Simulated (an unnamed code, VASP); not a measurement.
**AlAs in two plane-wave programs**

Wanted: the spread between two codes on one cell, functional and k mesh. The cell is taken from a series of runs on this material, whose earlier steps may have relaxed, scaled, displaced or heated it; both programs get it as it stands.

Main program and level: unnamed code; plane waves, with VASP 6.6.1 beside it; LDA.

## Step 1: The structure

It takes space group I-4m2 (No. 119, tetragonal). The conventional cell has a = 4.020 Å, b = 4.020 Å, c = 5.571 Å, α = 90.00°, β = 90.00°, γ = 90.00°. Nearest to Al lie 4 As at 2.45 Å. As has 4 Al at 2.45 Å nearest. Farther neighbours are not listed.

As a file:

```cif
data_structure
_symmetry_space_group_name_H-M 'I-4m2'
_symmetry_Int_Tables_number 119
_cell_length_a 4.0200
_cell_length_b 4.0200
_cell_length_c 5.5714
_cell_angle_alpha 90.000
_cell_angle_beta 90.000
_cell_angle_gamma 90.000
_cell_volume 90.04
loop_
_atom_site_label
_atom_site_type_symbol
_atom_site_symmetry_multiplicity
_atom_site_Wyckoff_symbol
_atom_site_fract_x
_atom_site_fract_y
_atom_site_fract_z
_atom_site_occupancy
Al1 Al 2 a 0.00000 0.00000 0.00000 1
As1 As 2 d 0.50000 0.00000 0.25000 1
```

## Step 2: unnamed code: zone-centre phonons, LDA

The unnamed code runs on its PAW soft_1 files.

Second derivatives magnify differences that forces hide, and they need a tight electronic threshold.

The input, input.yaml:

```yaml
crystal:
  lattice:
    - [0.0, 2.8425810807, 2.7857159101]
    - [2.8425810807, 0.0, 2.7857159101]
    - [2.8425810807, 2.8425810807, 0.0]
  atoms:
    - { symbol: Al, position: [0.0, 0.0, 0.0] }
    - { symbol: As, position: [0.75, 0.75, 0.75] }
kpoints:
  mp_grid: { grid: [12, 12, 12] }
hamiltonian:
  xc: lda
  pseudopotentials: { kind: paw, paw: { folder: soft_1 }, xc_functional: pbe }
scf:
  occupations: { method: fixed }
output:
  eigenvalues: true
phonons:
  method: dfpt
  dielectric: true
  rigid_motions: translations
```

The run is started by

```sh
> dft run input.yaml --threads 4 --pin off --max-ram 10240MiB --backend cpu --events-out ev --progress --plain --runs-dir out
```

Numbers of over 12 decimals in the logs are rounded to 6 here.

What it wrote:

```text
Engine: dft, x86_64-unknown-linux-gnu
Pseudopotentials: kind: paw
Pseudopotential: Al, paw, valence charge 3, recommended cutoff 420 eV (normal), soft_1/Al.paw
Pseudopotential: As, paw, valence charge 15, recommended cutoff 420 eV (normal), soft_1/As.paw
Functional definition: SPW92
  exchange = slater_x
  correlation = pw_c
Crystal: 2 atoms, lattice volume = 45.019 Å³
Basis set: ecut = 420 eV, 893 PW (Γ), exchange–correlation on 54×54×54 points (8 copies of the dense FFT grid, shifted against one another)
Bands: 13, of which v1, the nominal top of the filled ones, is band 9 counted from 1 (8 counted from 0)
Symmetry: 8 space group operations
k-points: 868 of 1728 (irreducible under 1 space group operation, time reversal used)
Non-local potential: Al, projectors of the file, l = 0: 2, l = 1: 2, l = 2: 1
Non-local potential: As, projectors of the file, l = 0: 2, l = 1: 2, l = 2: 3, l = 3: 1
PAW form: soft (Blöchl's): semilocal exchange-correlation on the pseudo side does not see the compensation charge
PAW frozen core: Al, regenerated for the run's functional, and the local potential with it (the file was generated under x = pbe(κ = 0.804, μ = 0.219515), c = pbe(β = 0.066725))
PAW frozen core: As, regenerated for the run's functional, and the local potential with it (the file was generated under x = pbe(κ = 0.804, μ = 0.219515), c = pbe(β = 0.066725))
PAW one-centre angular grid: Al, 110 points (default); XC on 64 Gauss nodes
PAW one-centre angular grid: As, 590 points (default); XC on 64 Gauss nodes
Initial density: superposition of atomic densities (chi_scale 0.1, normalization cell, long waves kept (reshape's long-wave potential 0.00 eV rms))
Initial wavefunctions: pseudopotential atomic-orbital guess
Functional: x = slater, c = lda
SCF iter   1: F=—  HF=-5287.752764 eV  |F-HF|=—  |Δ(HF+E_count)|=         —  Δρ=3.75e-2  dr2=7.61e-1  ethr=3.10e-3  ⟨swp⟩=4.6  Hψ=58128  notcnv=0  defer=1550
preconditioner: auto → none  [insulator: Δε(μ)=1.777 eV  Ē_g=10.162 eV  n_scr=14 (ndim 8)  ℏωp=15.7 eV  f_vac=0.000  ε∞_Penn≈3.4]
SCF iter   2: F=—  HF=-5287.521359 eV  |F-HF|=—  |Δ(HF+E_count)|=   2.31e-1  Δρ=1.57e-2  dr2=8.29e-2  ethr=3.10e-3  ⟨swp⟩=2.1  Hψ=20864  notcnv=0  defer=1547
SCF iter   3: F=—  HF=-5287.496410 eV  |F-HF|=—  |Δ(HF+E_count)|=   2.49e-2  Δρ=4.24e-3  dr2=8.42e-3  ethr=4.60e-4  ⟨swp⟩=2.5  Hψ=20518  notcnv=0  defer=1632
SCF iter   4: F=—  HF=-5287.492901 eV  |F-HF|=—  |Δ(HF+E_count)|=   3.51e-3  Δρ=9.06e-4  dr2=2.08e-4  ethr=4.68e-5  ⟨swp⟩=2.0  Hψ=20784  notcnv=0  defer=1728
SCF iter   5: F=—  HF=-5287.492856 eV  |F-HF|=—  |Δ(HF+E_count)|=   4.51e-5  Δρ=1.68e-4  dr2=4.83e-6  ethr=1.16e-6  ⟨swp⟩=3.0  Hψ=16595  notcnv=0  defer=1736
SCF iter   6: F=—  HF=-5287.492856 eV  |F-HF|=—  |Δ(HF+E_count)|=   3.76e-7  Δρ=2.06e-5  dr2=6.79e-8  ethr=2.68e-8  ⟨swp⟩=2.0  Hψ=18745  notcnv=0  defer=2
SCF iter   7: F=—  HF=-5287.492856 eV  |F-HF|=—  |Δ(HF+E_count)|=   3.81e-8  Δρ=8.07e-7  dr2=2.04e-10  ethr=3.77e-10  ⟨swp⟩=2.2  Hψ=17435  notcnv=0
SCF iter   8: F=-5287.492856 eV  HF=-5287.492856 eV  |F-HF|=0.00e0  |Δ(HF+E_count)|=  1.36e-10  Δρ=8.82e-8  dr2=2.29e-12  ethr=1.00e-12  ⟨swp⟩=7.4  Hψ=66106  notcnv=0
SCF 1 converged in 8 iterations: F = -5287.492856 eV  dr2 = 2.29e-12
  greatest PAW one-centre occupation: 0.999 electrons in one spin orbital (limit 2), on the As atom at site 1 (counted from 0), in its partial waves of l = 2
NSCF: frozen V_eff on 3 k-points
DFPT response loops at Γ: preconditioner auto → none (the input reference at scf.mixing.eps_inf says where Resta's filter doesn't serve); β = 0.50; Broyden in place of MSR1
── the response to a field inside a basis, on 12×12×12 k-points: an SCF that follows is theirs, and a resumed run solves both again ──
Bands: 10, of which v1, the nominal top of the filled ones, is band 9 counted from 1 (8 counted from 0)
k-points: 468 of 1728 (irreducible under 2 space group operations, time reversal used)
Initial density: handed on by an earlier stage of this run
Initial wavefunctions: pseudopotential atomic-orbital guess (no wavefunctions were taken with the density)
Eigensolver: Dense (468 Hₖ)
SCF iter   1: F=—  HF=-5287.491969 eV  |F-HF|=—  |Δ(HF+E_count)|=         —  Δρ=7.36e-5  dr2=8.73e-7  ethr=1.00e-1
preconditioner: auto → none  [insulator: Δε(μ)=1.330 eV  Ē_g=7.672 eV  n_scr=14 (ndim 8)  ℏωp=15.7 eV  f_vac=0.001  ε∞_Penn≈5.2]
SCF iter   2: F=—  HF=-5287.491969 eV  |F-HF|=—  |Δ(HF+E_count)|=   1.74e-7  Δρ=4.08e-5  dr2=3.03e-7  ethr=4.85e-9
SCF iter   3: F=-5287.491969 eV  HF=-5287.491969 eV  |F-HF|=3.36e-8  |Δ(HF+E_count)|=   6.56e-8  Δρ=8.64e-6  dr2=2.58e-8  ethr=1.68e-9
SCF 1 converged in 3 iterations: F = -5287.491969 eV  dr2 = 2.58e-8
DFPT response loops at Γ: mixed as the last ones told, above
WARN: field response: ε∞ stands inside a basis, on 12×12×12 points; the force constants stand on the 12×12×12 k-mesh, whose period is 13.40 times the interband length at k = (0.0000, 0.0000, 0.0000), direct gap 1.841 eV, under 14: take them and everything formed from them as unconverged, and compare with a denser kpoints.mp_grid
SCF converged after 8 iterations
Free energy (F): -5287.492856 eV
Harris-Foulkes:  -5287.492856 eV  (|F-HF|=0.00e0)
Internal energy: -5287.492856 eV  (E = F + TS)
E sigma→0 (E₀):  -5287.492856 eV
Fermi energy:    6.004414 eV
--- Per-component energies (eV) ---
  E_band       = -275.966656
  E_kinetic    = 121.513444
  E_local      = -2381.152982  (includes V_loc(G=0)·N_el)
  E_nonlocal   = -378.922372
  E_hartree    = 1294.323488
  E_xc         = -107.848140
  E_vxc        = -103.801190  (∫ρ·V_xc dr)
  E_paw        = -2377.607360  (= ΣΔE_a)
  E_vpaw       = -122.250458  (= ΣTr[D̂ρ^β])
  E_aug_tail   = -0.000011  (compensation charges beyond the density's cutoff)
  E_ewald      = -1459.929869
  E_core_change = 2.130946  (= ΣΔE_core)
  E_smearing   = -0.000000  (= −TS)
  E_closure    = -0.000000  (closes the sum)
  Σ components = -5287.492856   (vs F -5287.492856, Δ=0.00e0)
--- Band table (eV; the first three rows and the last of 868) ---
  k-point 0: bands = [... 5 lower, -6.0079, 5.9093, 5.9093, 6.0044, 7.8457, 10.2019, 10.2340, 10.2340]
  k-point 1: bands = [... 5 lower, -5.9392, 5.1335, 5.8283, 5.9023, 8.3987, 10.2973, 10.3697, 10.3781]
  k-point 2: bands = [... 5 lower, -5.7394, 3.8088, 5.6311, 5.7252, 8.6701, 10.6516, 10.6533, 11.0816]
  k-point 867: bands = [... 5 lower, -4.5882, 0.3284, 5.0367, 5.1969, 7.9792, 10.5195, 10.6942, 13.5557]
--- Phonons (Γ-DFPT): 4 representative perturbations + reference, on 868 of 1728 k-points (Σ response iterations 12) ---
  k mesh reduced under 1 symmetry operation, with k and −k counted as one. Each operation leaves every solved perturbation unchanged. A smaller set is not considered because the run solves the response to a homogeneous field
  ASR residual: 2.673e-5 → 0.000e0 eV/Å²; symmetrization residual: 9.554e-7 eV/Å²
  ASR residual per site (eV/Å²): 1.44e-5 2.67e-5
  Γ frequencies (cm⁻¹): 0.00 0.00 0.00 352.69 354.88 354.88
  ε∞ (high-frequency dielectric tensor):
        9.544794    -0.000000     0.000000
       -0.000000     9.544794     0.000000
        0.000000     0.000000     9.432657
  ε⁰ (static dielectric tensor: ions relaxed, cell fixed):
       11.636499    -0.000000     0.000000
       -0.000000    11.636499     0.000000
        0.000000     0.000000    11.379570
  ε⁰ − ε∞ (ionic part):
        2.091706    -0.000000     0.000000
       -0.000000     2.091706     0.000000
        0.000000     0.000000     1.946912
  softest optical mode at Γ: 352.69 cm⁻¹; the repairs (sum rule, projections) moved no ω² at Γ by more than (0.45 cm⁻¹)²
  Born effective charges Z* (e; rows j = field, columns β = displacement):
    site 0:
         2.18658    0.00000    0.00000
        -0.00000    2.18658    0.00000
         0.00000    0.00000    2.09651
    site 1:
        -2.18658   -0.00000    0.00000
         0.00000   -2.18658    0.00000
         0.00000    0.00000   -2.09651
  Z* charge neutrality: 8.843e-5 e pre-enforcement
  solved inside a basis spanned on kpoints, on 12×12×12 k-points, its susceptibility summed on 16×16×16: ε∞ is read to err by 2.7e-2, Z* by 1.6e-2 e (field_mesh: kpoints solves on kpoints); Z* is corrected for what the basis lacks
  optical modes at Γ without the LO–TO term, one row a degenerate level:
      ω (cm⁻¹)  modes    IR ((D/Å)²/amu)
        352.69      1             5.1117
        354.88      2            11.1209
  optical modes at Γ + LO–TO along q̂ = [1.0000, 0.0000, 0.0000]:
      ω (cm⁻¹)  modes    IR ((D/Å)²/amu)
        352.69      1             5.1117
        354.88      1             5.5604
        391.85      1             5.5604
  optical modes at Γ + LO–TO along q̂ = [0.0000, 1.0000, 0.0000]:
      ω (cm⁻¹)  modes    IR ((D/Å)²/amu)
        352.69      1             5.1117
        354.88      1             5.5604
        391.85      1             5.5604
  optical modes at Γ + LO–TO along q̂ = [0.0000, 0.0000, 1.0000]:
      ω (cm⁻¹)  modes    IR ((D/Å)²/amu)
        354.88      2            11.1209
        387.38      1             5.1117
```

It took 4.2 min on 4 threads of Intel Xeon at 2.50GHz (Skylake/Cascade Lake), shared host; peak memory 2 GiB.

The column dr2 measures how far the density is from self-consistency, as an energy; F and HF (Harris–Foulkes) agree once it is small.

[end of part 1 of 2]

[Lines on the potential files, build, host, timing and source positions are cut from VASP's logs without a mark.]

[Logs are printed without paths, hosts, clocks, repeated set-up lines and the standing remarks that a program may print on its own settings, such as how far it seeks lower states.]

[Hosts, paths, dates, database ids (printed as entryN), source tags and the programs' standing remarks are cut or masked in the printed files.]

[VASP runs that did not converge can be left out without a line of their own.]
